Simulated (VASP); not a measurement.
# GdAl (Pm-3m) in VASP: further runs

GdAl is run at these levels: r2SCAN; tasks: single point.

Everything below comes from runs of VASP 6.6.1. Logs are shortened: lines on timing, memory, paths and dates and some standing lists are left out, and cuts for length are marked.

**1. The cell of the first run**

The structure is cubic, space group Pm-3m (No. 221). Conventional cell: a = 3.628 Å, b = 3.628 Å, c = 3.628 Å, α = 90.00°, β = 90.00°, γ = 90.00°. Within 4.1 Å of Gd (site symmetry m-3m) lie 8 Al at 3.14 Å and 6 Gd at 3.63 Å. Al (site symmetry m-3m) has 8 Gd at 3.14 Å and 6 Al at 3.63 Å within 4.1 Å.

**2. Single point, r2SCAN, collinear spin, ferromagnetic start**

File POSCAR:

```
GdAl
1.0
    3.6279641300      0.0000000000      0.0000000000
    0.0000000000      3.6279641300      0.0000000000
    0.0000000000      0.0000000000      3.6279641300
Gd Al
1 1
Direct
    0.0000000000      0.0000000000      0.0000000000
    0.5000000000      0.5000000000      0.5000000000
```

File INCAR.step1:

```
PREC = Accurate
ENCUT = 520
ISMEAR = -1
SIGMA = 0.08
LREAL = False
LASPH = True
NELM = 150
ISPIN = 2
MAGMOM = 7 0
LMAXMIX = 6
NBANDS = 22
GGA = PE
ALGO = Normal
EDIFF = 1E-4
LWAVE = True
LCHARG = False
```

File INCAR.step2:

```
PREC = Accurate
ENCUT = 520
EDIFF = 1E-6
ISMEAR = -1
SIGMA = 0.08
LREAL = False
LASPH = True
NELM = 150
ALGO = Normal
ISIF = 2
LWAVE = False
LCHARG = False
ISPIN = 2
MAGMOM = 7 0
LORBIT = 11
LMAXMIX = 6
METAGGA = R2SCAN
LMIXTAU = True
NBANDS = 22
ISTART = 1
```

File KPOINTS:

```
Automatic mesh
0
Gamma
  10 10 10
```

Potentials or basis: VASP PAW PBE potentials, release 64 (Gd, Al).

Command:

```sh
$ cat potpaw_PBE.64/Gd/POTCAR potpaw_PBE.64/Al/POTCAR > POTCAR
$ cp INCAR.step1 INCAR
$ mpirun -np 1 vasp_std > vasp.out
$ cp INCAR.step2 INCAR
$ mpirun -np 1 vasp_std > vasp.out
```

OUTCAR:

```text
PREC = Accurate
   ENCUT = 520
   EDIFF = 1E-6
   ISMEAR = -1
   LREAL = False
   LASPH = True
   NELM = 150
   ISIF = 2
   ISPIN = 2
   LORBIT = 11
   METAGGA = R2SCAN
   ISTART = 1

 ion  position               nearest neighbor table
   1  0.000  0.000  0.000-   2 3.14   2 3.14   2 3.14   2 3.14   2 3.14   2 3.14   2 3.14   2 3.14

   2  0.500  0.500  0.500-   1 3.14   1 3.14   1 3.14   1 3.14   1 3.14   1 3.14   1 3.14   1 3.14

  LATTYP: Found a simple cubic cell.
 ALAT       =     3.6279641300

  Lattice vectors:

 A1 = (   3.6279641300,   0.0000000000,   0.0000000000)
 A2 = (   0.0000000000,   3.6279641300,   0.0000000000)
 A3 = (   0.0000000000,   0.0000000000,   3.6279641300)

Analysis of symmetry for initial positions (statically):
=====================================================================
 Subroutine PRICEL returns:
 Original cell was already a primitive cell.

 Routine SETGRP: Setting up the symmetry group for a
 simple cubic supercell.

 Subroutine GETGRP returns: Found 48 space group operations
 (whereof 48 operations were pure point group operations)
 out of a pool of 48 trial point group operations.

The static configuration has the point symmetry O_h .

Analysis of symmetry for dynamics (positions and initial velocities):
=====================================================================
 Subroutine PRICEL returns:
 Original cell was already a primitive cell.

 Routine SETGRP: Setting up the symmetry group for a
 simple cubic supercell.

 Subroutine GETGRP returns: Found 48 space group operations
 (whereof 48 operations were pure point group operations)
 out of a pool of 48 trial point group operations.

The dynamic configuration has the point symmetry O_h .

Analysis of structural, dynamic, and magnetic symmetry:
=====================================================================
 Subroutine PRICEL returns:
 Original cell was already a primitive cell.

 Routine SETGRP: Setting up the symmetry group for a
 simple cubic supercell.

 Subroutine GETGRP returns: Found 48 space group operations
 (whereof 48 operations were pure point group operations)
 out of a pool of 48 trial point group operations.

The overall configuration has the point symmetry O_h .

 Subroutine INISYM returns: Found 48 space group operations
 (whereof 48 operations are pure point group operations),
 and found     1 'primitive' translations

----------------------------------------------------------------------------------------

                                     Primitive cell

  volume of cell :      47.7517

  direct lattice vectors                    reciprocal lattice vectors
     3.627964130  0.000000000  0.000000000     0.275636683  0.000000000  0.000000000
     0.000000000  3.627964130  0.000000000     0.000000000  0.275636683  0.000000000
     0.000000000  0.000000000  3.627964130     0.000000000  0.000000000  0.275636683

  length of vectors
     3.627964130  3.627964130  3.627964130     0.275636683  0.275636683  0.275636683

  position of ions in fractional coordinates (direct lattice)
     0.000000000  0.000000000  0.000000000
     0.500000000  0.500000000  0.500000000

  ion indices of the primitive-cell ions
   primitive index   ion index
                 1           1
                 2           2

----------------------------------------------------------------------------------------

 KPOINTS: Automatic mesh

Automatic generation of k-mesh.
 Grid dimensions read from file:
 generate k-points for:   10   10   10

 Generating k-lattice:

  Cartesian coordinates                     Fractional coordinates (reciprocal lattice)
     0.027563668  0.000000000  0.000000000     0.100000000  0.000000000  0.000000000
     0.000000000  0.027563668  0.000000000     0.000000000  0.100000000  0.000000000
     0.000000000  0.000000000  0.027563668     0.000000000  0.000000000  0.100000000

  Length of vectors
     0.027563668  0.027563668  0.027563668

  Shift w.r.t. Gamma in fractional coordinates (k-lattice)
     0.000000000  0.000000000  0.000000000

 Subroutine IBZKPT returns following result:
 ===========================================

 Found     56 irreducible k-points:

 Following reciprocal coordinates:
            Coordinates               Weight
  0.000000  0.000000  0.000000      1.000000
  0.100000  0.000000  0.000000      6.000000
  0.200000  0.000000  0.000000      6.000000
  0.300000  0.000000  0.000000      6.000000
  0.400000  0.000000  0.000000      6.000000
  0.500000  0.000000  0.000000      3.000000
[... 16 lines left out ...]
  0.200000  0.100000  0.100000     24.000000
  0.300000  0.100000  0.100000     24.000000
 [... further k-points ...]
   k-points           NKPTS =     56   k-points in BZ     NKDIM =     56   number of bands    NBANDS=     22
   number of dos      NEDOS =    301   number of ions     NIONS =      2
   total plane-waves  NPLWV =  21952
   dimension x,y,z NGX =    28 NGY =   28 NGZ =   28
   dimension x,y,z NGXF=    56 NGYF=   56 NGZF=   56
   ions per type =               1   1
   NGX,Y,Z   is equivalent  to a cutoff of  12.83, 12.83, 12.83 a.u.
   NGXF,Y,Z  is equivalent  to a cutoff of  25.66, 25.66, 25.66 a.u.
 SYSTEM =  unknown system
   PREC   = accura    normal or accurate (medium, high low for compatibility)
   ISTART =      1    job   : 0-new  1-cont  2-samecut
   ICHARG =      0    charge: 1-file 2-atom 10-const
   ISPIN  =      2    spin polarized calculation?
   LNONCOLLINEAR =      F non collinear calculations
   LSORBIT =      F    spin-orbit coupling
   LASPH  =      T    aspherical Exc in radial PAW
   ENCUT  =  520.0 eV  38.22 Ry    6.18 a.u.   6.75  6.75  6.75*2*pi/ulx,y,z
   NELM   =    150;   NELMIN=  2; NELMDL=  0     # of ELM steps
   EDIFF  = 0.1E-05   stopping-criterion for ELM
   LREAL  =      F    real-space projection
   EDIFFG = 0.1E-04   stopping-criterion for IOM
   NSW    =      0    number of steps for IOM
   IBRION =     -1    ionic relax: 0-MD 1-quasi-New 2-CG
   NFREE  =      0    steps in history (QN), initial steepest desc. (CG)
   ISIF   =      2    stress and relaxation
   ISYM   =      2    0-nonsym 1-usesym 2-fastsym
   POTIM  = 0.5000    time-step for ionic-motion
   TEBEG  =    0.0;   TEEND  =   0.0 temperature during run
   PSTRESS=    0.0 pullay stress
   NELECT =      21.0000    total number of electrons
   NUPDOWN=      -1.0000    fix difference up-down
   EMIN   =  10.00;   EMAX   =-10.00  energy-range for DOS
   EFERMI =   0.00;   METHOD = LEGACY
   ISMEAR =    -1;   SIGMA  =   0.08  broadening in eV -4-tet -1-fermi 0-gaus
   EFERMI_NEDOS =   21; number of points for ismear=-14 and -15
   IALGO  =     38    algorithm
   IMIX   =      4    mixing-type and parameters
     AMIX     =   0.40;   BMIX     =  1.00
     AMIX_MAG =   1.60;   BMIX_MAG =  1.00
  volume/ion in A,a.u.               =      23.88       161.12
  Fermi-wavevector in a.u.,A,eV,Ry     =   1.244949  2.352613 21.087648  1.549898
  Thomas-Fermi vector in A             =   2.379193
   LORBIT       =     11    0 simple, 1 ext, 2 COOP (PROOUT), +10 PAW based schemes
   METAGGA = R2SCAN    functional components
   LHFCALC =     F    Hartree Fock is set to
   AEXX    =    0.0000 exact exchange contribution
   IVDW    =     0    specifies the selected vdW correction
   LEPSILON=     F    determine dielectric tensor
   LRPA    =     F    only Hartree local field effects (RPA)
 spin polarized calculation
  energy-cutoff  :      520.00
  volume of cell :       47.75
 maximum number of plane-waves:      1328
 NGX is ok and might be reduce to    28
   NGX = 13   NGY = 13   NGZ = 13

 number of electron      21.0000013 magnetization       7.2094021

 Free energy of the ion-electron system (eV)
  ---------------------------------------------------
  ext. energy  EPLUGINS =         0.00000000
  ---------------------------------------------------
  free energy    TOTEN  =       -48.57559303 eV

  energy without entropy =      -48.55680530  energy(sigma->0) =      -48.56619917

 E-fermi :   4.8615     XC(G=0): -10.9313

 val. band max:        4.8600166060   @ k =   0.5000   0.1000   0.1000
 cond. band min:       4.8879304743   @ k =   0.2000   0.2000   0.2000
 fundamental gap:      0.0279138684
 Fermi energy:         4.8614541969

 spin component 1

 k-point     1 :       0.0000    0.0000    0.0000
  band No.  band energies     occupation
      1     -42.1908      1.00000
      2     -18.7339      1.00000
      3     -18.7339      1.00000
      4     -18.7339      1.00000
      5      -3.3242      1.00000
      6      -0.6662      1.00000
[... 14 lines left out ...]
     21      13.2217      0.00000
     22      14.6624      0.00000

 k-point     2 :       0.1000    0.0000    0.0000
  band No.  band energies     occupation
      1     -42.1888      1.00000
      2     -18.7734      1.00000
      3     -18.7304      1.00000
      4     -18.7304      1.00000
      5      -3.1699      1.00000
      6      -0.6701      1.00000
[... 14 lines left out ...]
     21      13.6483      0.00000
     22      13.9614      0.00000

 k-point     3 :       0.2000    0.0000    0.0000
  band No.  band energies     occupation
      1     -42.1835      1.00000
      2     -18.8751      1.00000
      3     -18.7212      1.00000
      4     -18.7212      1.00000
      5      -2.7244      1.00000
      6      -0.6833      1.00000
[... 14 lines left out ...]
     21      12.6555      0.00000
     22      14.0582      0.00000
[... 476 lines left out ...]
 k-point    23 :       0.2000    0.1000    0.1000
  band No.  band energies     occupation
      1     -42.1796      1.00000
      2     -18.8667      1.00000
      3     -18.7583      1.00000
      4     -18.7535      1.00000
      5      -2.4472      1.00000
      6      -0.6785      1.00000
[... 14 lines left out ...]
     21      13.2547      0.00000
     22      14.8497      0.00000

 k-point    24 :       0.3000    0.1000    0.1000
  band No.  band energies     occupation
      1     -42.1731      1.00000
      2     -18.9876      1.00000
      3     -18.7461      1.00000
      4     -18.7416      1.00000
      5      -1.7971      1.00000
      6      -0.6910      1.00000
[... 14 lines left out ...]
     21      12.2515      0.00000
     22      14.6349      0.00000

 [... further k-points ...]

 spin component 2

 k-point     1 :       0.0000    0.0000    0.0000
  band No.  band energies     occupation
      1     -38.3932      1.00000
      2     -16.0845      1.00000
      3     -16.0845      1.00000
      4     -16.0845      1.00000
      5      -3.0899      1.00000
      6       4.6217      0.95242
[... 14 lines left out ...]
     21      14.2803      0.00000
     22      15.1578      0.00000

 k-point     2 :       0.1000    0.0000    0.0000
  band No.  band energies     occupation
      1     -38.3905      1.00000
      2     -16.1356      1.00000
      3     -16.0797      1.00000
      4     -16.0797      1.00000
      5      -2.9305      1.00000
      6       4.4861      0.99091
[... 14 lines left out ...]
     21      14.4670      0.00000
     22      14.6311      0.00000

 k-point     3 :       0.2000    0.0000    0.0000
  band No.  band energies     occupation
      1     -38.3836      1.00000
      2     -16.2664      1.00000
      3     -16.0669      1.00000
      4     -16.0669      1.00000
      5      -2.4729      1.00000
      6       3.8835      1.00000
[... 14 lines left out ...]
     21      13.1634      0.00000
     22      14.9152      0.00000
[... 476 lines left out ...]
 k-point    23 :       0.2000    0.1000    0.1000
  band No.  band energies     occupation
      1     -38.3784      1.00000
      2     -16.2544      1.00000
      3     -16.1148      1.00000
      4     -16.1066      1.00000
      5      -2.1957      1.00000
      6       4.0266      0.99997
[... 14 lines left out ...]
     21      13.7521      0.00000
     22      15.4487      0.00000

 k-point    24 :       0.3000    0.1000    0.1000
  band No.  band energies     occupation
      1     -38.3698      1.00000
      2     -16.4075      1.00000
      3     -16.0976      1.00000
      4     -16.0899      1.00000
      5      -1.5418      1.00000
      6       2.9741      1.00000
[... 14 lines left out ...]
     21      12.7082      0.00000
     22      15.1730      0.00000

 [... further k-points ...]
[... 5 lines left out ...]
  --------------------------------------------------------------------------------------
  -------------------------------------------------------------------------------------
  Total        0.0273746      0.0273746      0.0273746      0.0000000     -0.0000000      0.0000000
  in kB        0.9184796      0.9184796      0.9184796      0.0000000     -0.0000000      0.0000000
  external PRESSURE =       0.9184796 kB  Pullay stress =       0.0000000 kB

 VOLUME and BASIS-vectors are now :
 -----------------------------------------------------------------------------
  energy-cutoff  :      520.00
  volume of cell :       47.75
      direct lattice vectors                 reciprocal lattice vectors
     3.627964130  0.000000000  0.000000000     0.275636683  0.000000000  0.000000000
     0.000000000  3.627964130  0.000000000     0.000000000  0.275636683  0.000000000
     0.000000000  0.000000000  3.627964130     0.000000000  0.000000000  0.275636683

 POSITION                                       TOTAL-FORCE (eV/Angst)
 -----------------------------------------------------------------------------------
      0.00000      0.00000      0.00000         0.000000      0.000000      0.000000
      1.81398      1.81398      1.81398         0.000000      0.000000      0.000000
 -----------------------------------------------------------------------------------
    total drift:                               -0.000000     -0.000000     -0.000000

  FREE ENERGIE OF THE ION-ELECTRON SYSTEM (eV)
  ---------------------------------------------------
  free  energy   TOTEN  =       -48.5755930289 eV

  energy  without entropy=      -48.5568053021  energy(sigma->0) =      -48.56619917

 total charge

# of ion       s       p       d       f       tot
--------------------------------------------------
    1        2.047   5.630   0.597   6.955  15.229
    2        0.453   0.360   0.000   0.000   0.814
--------------------------------------------------
tot          2.501   5.991   0.597   6.955  16.043

 magnetization (x)

# of ion       s       p       d       f       tot
--------------------------------------------------
    1       -0.003  -0.128   0.145   6.859   6.872
    2       -0.022  -0.025   0.000   0.000  -0.047
--------------------------------------------------
tot         -0.025  -0.153   0.145   6.859   6.825
```

Wall time 3.8 min (1 thread of Intel Xeon 6975P-C (Granite Rapids), shared host); peak memory 0.26 GiB.

Results:

```yaml
Free_energy: -48.5756 eV
Pressure: 0.1 GPa
Net_moment: 7.21 μB per cell
Site_moments: Gd +6.87; Al -0.05 μB
Valence_electrons_inside_the_program's_atomic_spheres: Gd 15.23; Al 0.81
```

Caveat: the PAW data sets were made with another functional, which shifts forces and pressure a little; spin-orbit coupling is left out, which moves the levels of the heavy elements; semilocal functionals describe open f shells poorly, which spoils levels, moments and volumes. The state reached can hang on the start; a lower one may exist.

**3. Single point, r2SCAN, collinear spin, ferromagnetic start (24.59 Å³/atom)**

This run uses another cell than the first one, of 24.59 Å³/atom.

File POSCAR:

```
GdAl
1.0
    3.6638869032      0.0000000000      0.0000000000
    0.0000000000      3.6638869032      0.0000000000
    0.0000000000      0.0000000000      3.6638869032
Gd Al
1 1
Direct
    0.0000000000      0.0000000000      0.0000000000
    0.5000000000      0.5000000000      0.5000000000
```

File INCAR.step1:

```
  PREC = Accurate
  ENCUT = 520
  ISMEAR = -1
  SIGMA = 0.08
  LREAL = F
  LASPH = T
  NELM = 150
  ISPIN = 2
  MAGMOM = 7 0
  LMAXMIX = 6
  NBANDS = 22
  GGA = PE
  ALGO = Normal
  EDIFF = 1E-4
  LWAVE = T
  LCHARG = F
```

File INCAR.step2:

```
  PREC = Accurate
  ENCUT = 520
  EDIFF = 1E-6
  ISMEAR = -1
  SIGMA = 0.08
  LREAL = F
  LASPH = T
  NELM = 150
  ALGO = Normal
  ISIF = 2
  LWAVE = F
  LCHARG = T
  ISPIN = 2
  MAGMOM = 7 0
  LORBIT = 11
  LMAXMIX = 6
  METAGGA = R2SCAN
  LMIXTAU = T
  LELF = T
  LVHAR = T
  NBANDS = 22
  ISTART = 1
```

KPOINTS is that of step 2.

Potentials or basis: VASP PAW PBE potentials, release 64 (Gd, Al).

Command:

```sh
$ cat potpaw_PBE.64/Gd/POTCAR potpaw_PBE.64/Al/POTCAR > POTCAR
$ cp INCAR.step1 INCAR
$ mpirun -np 1 vasp_std > vasp.out
$ cp INCAR.step2 INCAR
$ mpirun -np 1 vasp_std > vasp.out
```

It took 3.7 min on 1 thread of Intel Xeon 6975P-C (Granite Rapids), shared host; peak memory 0.26 GiB.

The run converged. Its results:

* Free energy: -48.5690 eV
* Pressure: -1.6 GPa
* Net moment: 7.23 μB per cell
* Site moments: Gd +6.88; Al -0.05 μB
* Valence electrons inside the program's atomic spheres: Gd 15.21; Al 0.81

Levels at points of the mesh, in eV from the Fermi level:
Spin up:
```csv
k point,band 10,band 11,band 12,band 13,band 14,band 15,band 16,band 17,band 18,band 19
"(0.00, 0.00, 0.00)",-5.60,-5.60,-5.57,-1.23,-1.23,3.37,3.37,3.37,3.78,3.78
"(0.50, 0.00, 0.00)",-5.55,-5.55,-5.09,-4.51,-0.21,0.58,0.58,4.24,5.30,5.33
"(0.50, 0.50, 0.00)",-5.55,-5.55,-5.18,-1.29,-1.29,-1.18,1.80,1.80,5.45,5.48
"(0.50, 0.50, 0.50)",-5.56,-5.56,-2.97,-2.97,-2.97,-1.41,3.71,3.71,3.71,5.61
```
Spin down:
| k point | band 5 | band 6 | band 7 | band 8 | band 9 | band 10 |
| --- | --- | --- | --- | --- | --- | --- |
| (0.00, 0.00, 0.00) | -7.85 | -0.15 | -0.15 | 1.29 | 1.29 | 1.29 |
| (0.50, 0.00, 0.00) | -5.10 | -3.93 | 1.13 | 1.13 | 1.19 | 1.19 |
| (0.50, 0.50, 0.00) | -5.17 | -1.10 | -1.10 | 0.00 | 1.33 | 1.49 |
| (0.50, 0.50, 0.50) | -2.71 | -2.71 | -2.71 | -2.10 | 1.52 | 1.52 |

Caveat: the PAW data sets were made with another functional, which shifts forces and pressure a little; spin-orbit coupling is left out, which moves the levels of the heavy elements; semilocal functionals describe open f shells poorly, which spoils levels, moments and volumes.
